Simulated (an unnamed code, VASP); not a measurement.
# TiH8N2F6: VASP beside the unnamed code, part 2 of 2

Aim: how closely do two programs agree when they are given the same cell, functional and k mesh? The cell is taken from a series of runs on this material, whose earlier steps may have relaxed, scaled, displaced or heated it; both programs get it as it stands.

VASP 6.6.1 and the unnamed code.

So far: Starting point; the unnamed code: single point, PBEsol.

## 3. VASP: single point, PBEsol

Level of this step: PBEsol, no spin polarisation; plane waves and PAW (Ti_sv, F, N, H) (VASP).

The same cell, functional and mesh now go to VASP, with its own data sets.

Lines of VASP's logs that name or quote its potential files are left out.

File INCAR:

```
SYSTEM = TiH8N2F6
PREC = Accurate
ENCUT = 520
EDIFF = 1E-06
NELM = 120
ISMEAR = 0
SIGMA = 0.01
LREAL = .FALSE.
ALGO = Normal
GGA = PS
NBANDS = 53
LASPH = .TRUE.
LORBIT = 11
LWAVE = .FALSE.
LCHARG = .FALSE.
ISIF = 2
GGA_COMPAT = .FALSE.
EFERMI = MIDGAP
KPAR = 4
```

File POSCAR:

```
TiH8N2F6
1.0
    4.9658253014     -2.8699339396      0.0000000000
    4.9658253014      2.8699339396      0.0000000000
   -0.0364458181      0.0000000000      4.7593856177
Ti F N H
1 6 2 8
Direct
    0.0000000000      0.0000000000      0.0000000000
    0.1566973512      0.6880752370      0.2229839466
    0.1567096626      0.1567096626      0.2242526151
    0.6880752370      0.1566973512      0.2229839466
    0.8433026488      0.3119247630      0.7770160534
    0.8432903374      0.8432903374      0.7757473849
    0.3119247630      0.8433026488      0.7770160534
    0.3321671588      0.3321671588      0.7625745352
    0.6678328412      0.6678328412      0.2374254648
    0.5701518786      0.5701518786      0.3093263380
    0.8662010314      0.5705112450      0.3021536485
    0.5705112450      0.8662010314      0.3021536485
    0.4298481214      0.4298481214      0.6906736620
    0.1337989686      0.4294887550      0.6978463515
    0.4294887550      0.1337989686      0.6978463515
    0.3354236438      0.3354236438      0.9806157738
    0.6645763562      0.6645763562      0.0193842262
```

File KPOINTS:

```
Automatic mesh
0
Gamma
4 4 4
0 0 0
```

The projector-augmented-wave data sets are Ti_sv, F, N and H (PBE family, release 64).

Run with:

```bash
$ mpirun -np 4 vasp_std
```

Numbers of over 12 decimals in the logs are rounded to 6 here.

Output:

```text
[banner, memory and clock lines left out]
running    4 mpi-ranks, on    1 nodes
 distrk:  each k-point on    1 cores,    4 groups
 distr:  one band on    1 cores,    1 groups

 POSCAR found type information on POSCAR TiF N H
 POSCAR found :  4 types and      17 ions
|                                                                             |
|               ----> ADVICE to this user running VASP <----                  |
|                                                                             |
|     You have a (more or less) 'large supercell' and for larger cells it     |
|     might be more efficient to use real-space projection operators.         |
|     Therefore, try LREAL= Auto in the INCAR file.                           |
|     Mind: For very accurate calculation, you might also keep the            |
|     reciprocal projection scheme (i.e. LREAL=.FALSE.).                      |
|                                                                             |

|                                                                             |
|               ----> ADVICE to this user running VASP <----                  |
|                                                                             |
|     You enforced a specific xc type in the INCAR file but a different       |
|     [... a line on the potential file left out ...]
|     I HOPE YOU KNOW WHAT YOU ARE DOING!                                     |
|                                                                             |

 LDA part: xc-table for (Slater+PW92), standard interpolation
 POSCAR, INCAR and KPOINTS ok, starting setup
 FFT: planning ... GRIDC
 FFT: planning ... GRID_SOFT
 FFT: planning ... GRID
 WAVECAR not read
 entering main loop
       N       E                     dE             d eps       ncg     rms          rms(c)
DAV:   1     0.631708706844E+03    0.63171E+03   -0.37811E+04  2544   0.137E+03
DAV:   2    -0.344163768401E+02   -0.66613E+03   -0.63276E+03  2874   0.370E+02
DAV:   3    -0.100896247790E+03   -0.66480E+02   -0.65842E+02  3044   0.125E+02
DAV:   4    -0.103292114989E+03   -0.23959E+01   -0.23900E+01  3443   0.221E+01
DAV:   5    -0.103344204247E+03   -0.52089E-01   -0.52072E-01  3299   0.309E+00    0.257E+01
DAV:   6    -0.925784032335E+02    0.10766E+02   -0.26996E+01  3235   0.486E+01    0.879E+00
DAV:   7    -0.925049915446E+02    0.73412E-01   -0.34751E+00  3298   0.126E+01    0.777E+00
DAV:   8    -0.924187241784E+02    0.86267E-01   -0.31084E-01  3403   0.509E+00    0.273E+00
DAV:   9    -0.924160976827E+02    0.26265E-02   -0.11983E-01  3116   0.246E+00    0.428E-01
DAV:  10    -0.924170464269E+02   -0.94874E-03   -0.16668E-02  3328   0.740E-01    0.363E-01
DAV:  11    -0.924176640887E+02   -0.61766E-03   -0.36322E-03  2976   0.655E-01    0.120E-01
DAV:  12    -0.924174360069E+02    0.22808E-03   -0.62414E-04  3139   0.278E-01    0.194E-02
DAV:  13    -0.924174471093E+02   -0.11102E-04   -0.70568E-05  3067   0.482E-02    0.713E-03
DAV:  14    -0.924174501973E+02   -0.30880E-05   -0.87972E-06  2974   0.169E-02    0.565E-03
DAV:  15    -0.924174498967E+02    0.30060E-06   -0.13601E-06  2131   0.757E-03
   1 F= -.92417450E+02 E0= -.92417450E+02  d E =0.000000E+00
```

Hardware: 4 MPI ranks of Intel Xeon Platinum 8375C at 2.90GHz (Ice Lake), shared host.

From OUTCAR (step 3):

```text
ion  position               nearest neighbor table
   1  0.000  0.000  0.000-   3 1.88   6 1.88   4 1.88   5 1.88   2 1.88   7 1.88
   2  0.157  0.688  0.223-   1 1.88
   3  0.157  0.157  0.224-   1 1.88
   4  0.688  0.157  0.223-   1 1.88
   5  0.843  0.312  0.777-   1 1.88
   6  0.843  0.843  0.776-   1 1.88
   7  0.312  0.843  0.777-   1 1.88
   8  0.332  0.332  0.763-  13 1.03  14 1.03  15 1.03  16 1.04
   9  0.668  0.668  0.237-  10 1.03  11 1.03  12 1.03  17 1.04
  10  0.570  0.570  0.309-   9 1.03
  11  0.866  0.571  0.302-   9 1.03
  12  0.571  0.866  0.302-   9 1.03
  13  0.430  0.430  0.691-   8 1.03
  14  0.134  0.429  0.698-   8 1.03
  15  0.429  0.134  0.698-   8 1.03
  16  0.335  0.335  0.981-   8 1.04
  17  0.665  0.665  0.019-   9 1.04

  LATTYP: Found a base centered monoclinic cell.
 ALAT       =     9.9316506028
 B/A-ratio  =     0.5779369521
 C/A-ratio  =     0.4792280106
 COS(beta)  =    -0.0076574484

 Subroutine GETGRP returns: Found  4 space group operations
 (whereof  4 operations were pure point group operations)

The static configuration has the point symmetry C_2h.

 Found     24 irreducible k-points:

   k-points           NKPTS =     24   k-points in BZ     NKDIM =     24   number of bands    NBANDS=     53

   dimension x,y,z NGX =    48 NGY =   48 NGZ =   36
   dimension x,y,z NGXF=    96 NGYF=   96 NGZF=   72

   ENCUT  =  520.0 eV  38.22 Ry    6.18 a.u.  10.66 10.66  8.85*2*pi/ulx,y,z

   NELECT =      72.0000    total number of electrons

 k-points in reciprocal lattice and weights: Automatic mesh
   0.00000000  0.00000000  0.00000000       0.016
   0.25000000 -0.00000000  0.00000000       0.062
   0.50000000 -0.00000000  0.00000000       0.031
   0.25000000  0.25000000  0.00000000       0.031
   0.50000000  0.25000000  0.00000000       0.062
  -0.25000000  0.25000000  0.00000000       0.031
   0.50000000  0.50000000  0.00000000       0.016
   0.00000000  0.00000000  0.25000000       0.031
   0.25000000 -0.00000000  0.25000000       0.062
[...]
-0.25000000  0.25000000  0.50000000       0.031
   0.50000000  0.50000000  0.50000000       0.016

 average (electrostatic) potential at core
       1 -81.0458       2 -77.8222       3 -77.8173       4 -77.8222       5 -77.8222
       6 -77.8173       7 -77.8222       8 -69.1809       9 -69.1809      10 -37.7600
      11 -37.7420      12 -37.7420      13 -37.7600      14 -37.7420      15 -37.7420
      16 -37.5426      17 -37.5426

 E-fermi :   0.4998

 k-point     1 :       0.0000    0.0000    0.0000
  band No.  band energies     occupation
    ...
     32      -2.2300      2.00000
     33      -2.0877      2.00000
     34      -2.0188      2.00000
     35      -2.0177      2.00000
     36      -1.9911      2.00000
     37       3.0152      0.00000
     38       3.0291      0.00000
     39       3.0334      0.00000
     40       5.3942      0.00000
     41       5.8110      0.00000
    ...

 k-point     2 :       0.2500   -0.0000    0.0000
  band No.  band energies     occupation
    ...
     32      -2.3022      2.00000
     33      -2.1419      2.00000
     34      -2.0793      2.00000
     35      -2.0031      2.00000
     36      -1.9980      2.00000
     37       3.0188      0.00000
     38       3.0533      0.00000
     39       3.0891      0.00000
     40       5.5922      0.00000
     41       5.8338      0.00000
    ...

 k-point     3 :       0.5000   -0.0000    0.0000
  band No.  band energies     occupation
    ...
     32      -2.3448      2.00000
     33      -2.1796      2.00000
     34      -2.0967      2.00000
     35      -2.0782      2.00000
     36      -2.0061      2.00000
     37       3.0114      0.00000
     38       3.0819      0.00000
     39       3.1435      0.00000
     40       5.4108      0.00000
     41       5.8529      0.00000
    ...

  Total        0.2961244      0.2205969      0.9149757      0.0000000      0.0000000     -0.0187451
  in kB        3.4973618      2.6053483     10.8062728      0.0000000      0.0000000     -0.2213879
  external PRESSURE =       5.6363276 kB  Pullay stress =       0.0000000 kB

  energy-cutoff  :      520.00
  volume of cell :      135.66
      direct lattice vectors                 reciprocal lattice vectors
     4.965825301 -2.869933940  0.000000000     0.100688198 -0.174220038  0.000771037
     4.965825301  2.869933940  0.000000000     0.100688198  0.174220038  0.000771037
    -0.036445818  0.000000000  4.759385618     0.000000000  0.000000000  0.210111153

 POSITION                                       TOTAL-FORCE (eV/Angst)
 -----------------------------------------------------------------------------------
      0.00000      0.00000      0.00000         0.000000     -0.000000     -0.000000
      4.18687      1.52502      1.06127        -0.006010     -0.011140      0.008526
      1.54821      0.00000      1.06730         0.014874      0.000000      0.009255
      4.18687     -1.52502      1.06127        -0.006010      0.011140      0.008526
      5.70834     -1.52502      3.69812         0.006010      0.011140     -0.008526
      8.34699      0.00000      3.69208        -0.014874      0.000000     -0.009255
      5.70834      1.52502      3.69812         0.006010     -0.011140     -0.008526
      3.27118      0.00000      3.62939         0.000741      0.000000     -0.003008
      6.62403      0.00000      1.13000        -0.000741      0.000000      0.003008
      5.65128      0.00000      1.47220         0.041587      0.000000     -0.014895
      7.12345     -0.84861      1.43807        -0.014817      0.031531     -0.018958
      7.12345      0.84861      1.43807        -0.014817     -0.031531     -0.018958
      4.24393      0.00000      3.28718        -0.041587      0.000000      0.014895
      2.77175      0.84861      3.32132         0.014817     -0.031531      0.018958
      2.77175     -0.84861      3.32132         0.014817      0.031531      0.018958
      3.29557      0.00000      4.66713         0.003667      0.000000     -0.052356
      6.59963      0.00000      0.09226        -0.003667      0.000000      0.052356
 -----------------------------------------------------------------------------------
    total drift:                                0.000000      0.000000     -0.000000

  FREE ENERGIE OF THE ION-ELECTRON SYSTEM (eV)
  ---------------------------------------------------
  free  energy   TOTEN  =       -92.4174498967 eV

  energy  without entropy=      -92.4174498967  energy(sigma->0) =      -92.41744990

 total charge
# of ion       s       p       d       tot
------------------------------------------
    1        2.229   6.328   1.696  10.252
    2        1.739   4.342   0.000   6.081
    3        1.739   4.342   0.000   6.081
    4        1.739   4.342   0.000   6.081
    5        1.739   4.342   0.000   6.081
    6        1.739   4.342   0.000   6.081
    7        1.739   4.342   0.000   6.081
    8        1.225   2.847   0.000   4.072
    9        1.225   2.847   0.000   4.072
   10        0.601   0.081   0.000   0.682
   11        0.600   0.081   0.000   0.681
   12        0.600   0.081   0.000   0.681
   13        0.601   0.081   0.000   0.682
   14        0.600   0.081   0.000   0.681
   15        0.600   0.081   0.000   0.681
   16        0.588   0.082   0.000   0.670
   17        0.588   0.082   0.000   0.670
--------------------------------------------------
tot         19.892  38.726   1.696  60.314

[... 3 further parts left out ...]
```

The run ends at a pressure of 0.56 GPa, with forces up to 0.052 eV/Å.

## 4. Differences

Known differences besides the potentials themselves: fixed occupations in the unnamed code, narrow Gaussian smearing in VASP; the cutoff is 420 eV in the unnamed code and 520 eV in VASP. Total energies have different zeros and are not compared.

Both answers:

| quantity | unnamed code | VASP | difference |
| --- | --- | --- | --- |
| gap on the k mesh (eV) | 4.967 | 4.931 | +0.037 |

A gap on the mesh is an upper bound, since the band edges may lie between its points.

## 5. Summary of results

- difference in gap on the k mesh (single point, PBEsol): 0.037 eV

What this shows: The difference in gap on the k mesh is 0.037 eV (single point, PBEsol), within the 0.08 eV picked in this series as the mark of a large difference. How closely two codes agree says nothing of how well the functional describes the real material.

[Lines on the potential files, build, host, timing and source positions are cut from VASP's logs without a mark.]

[Logs are printed without paths, hosts, clocks, repeated set-up lines and the standing remarks that a program may print on its own settings, such as how far it seeks lower states.]

[Hosts, paths, dates, database ids (printed as entryN), source tags and the programs' standing remarks are cut or masked in the printed files.]

[VASP runs that did not converge can be left out without a line of their own.]
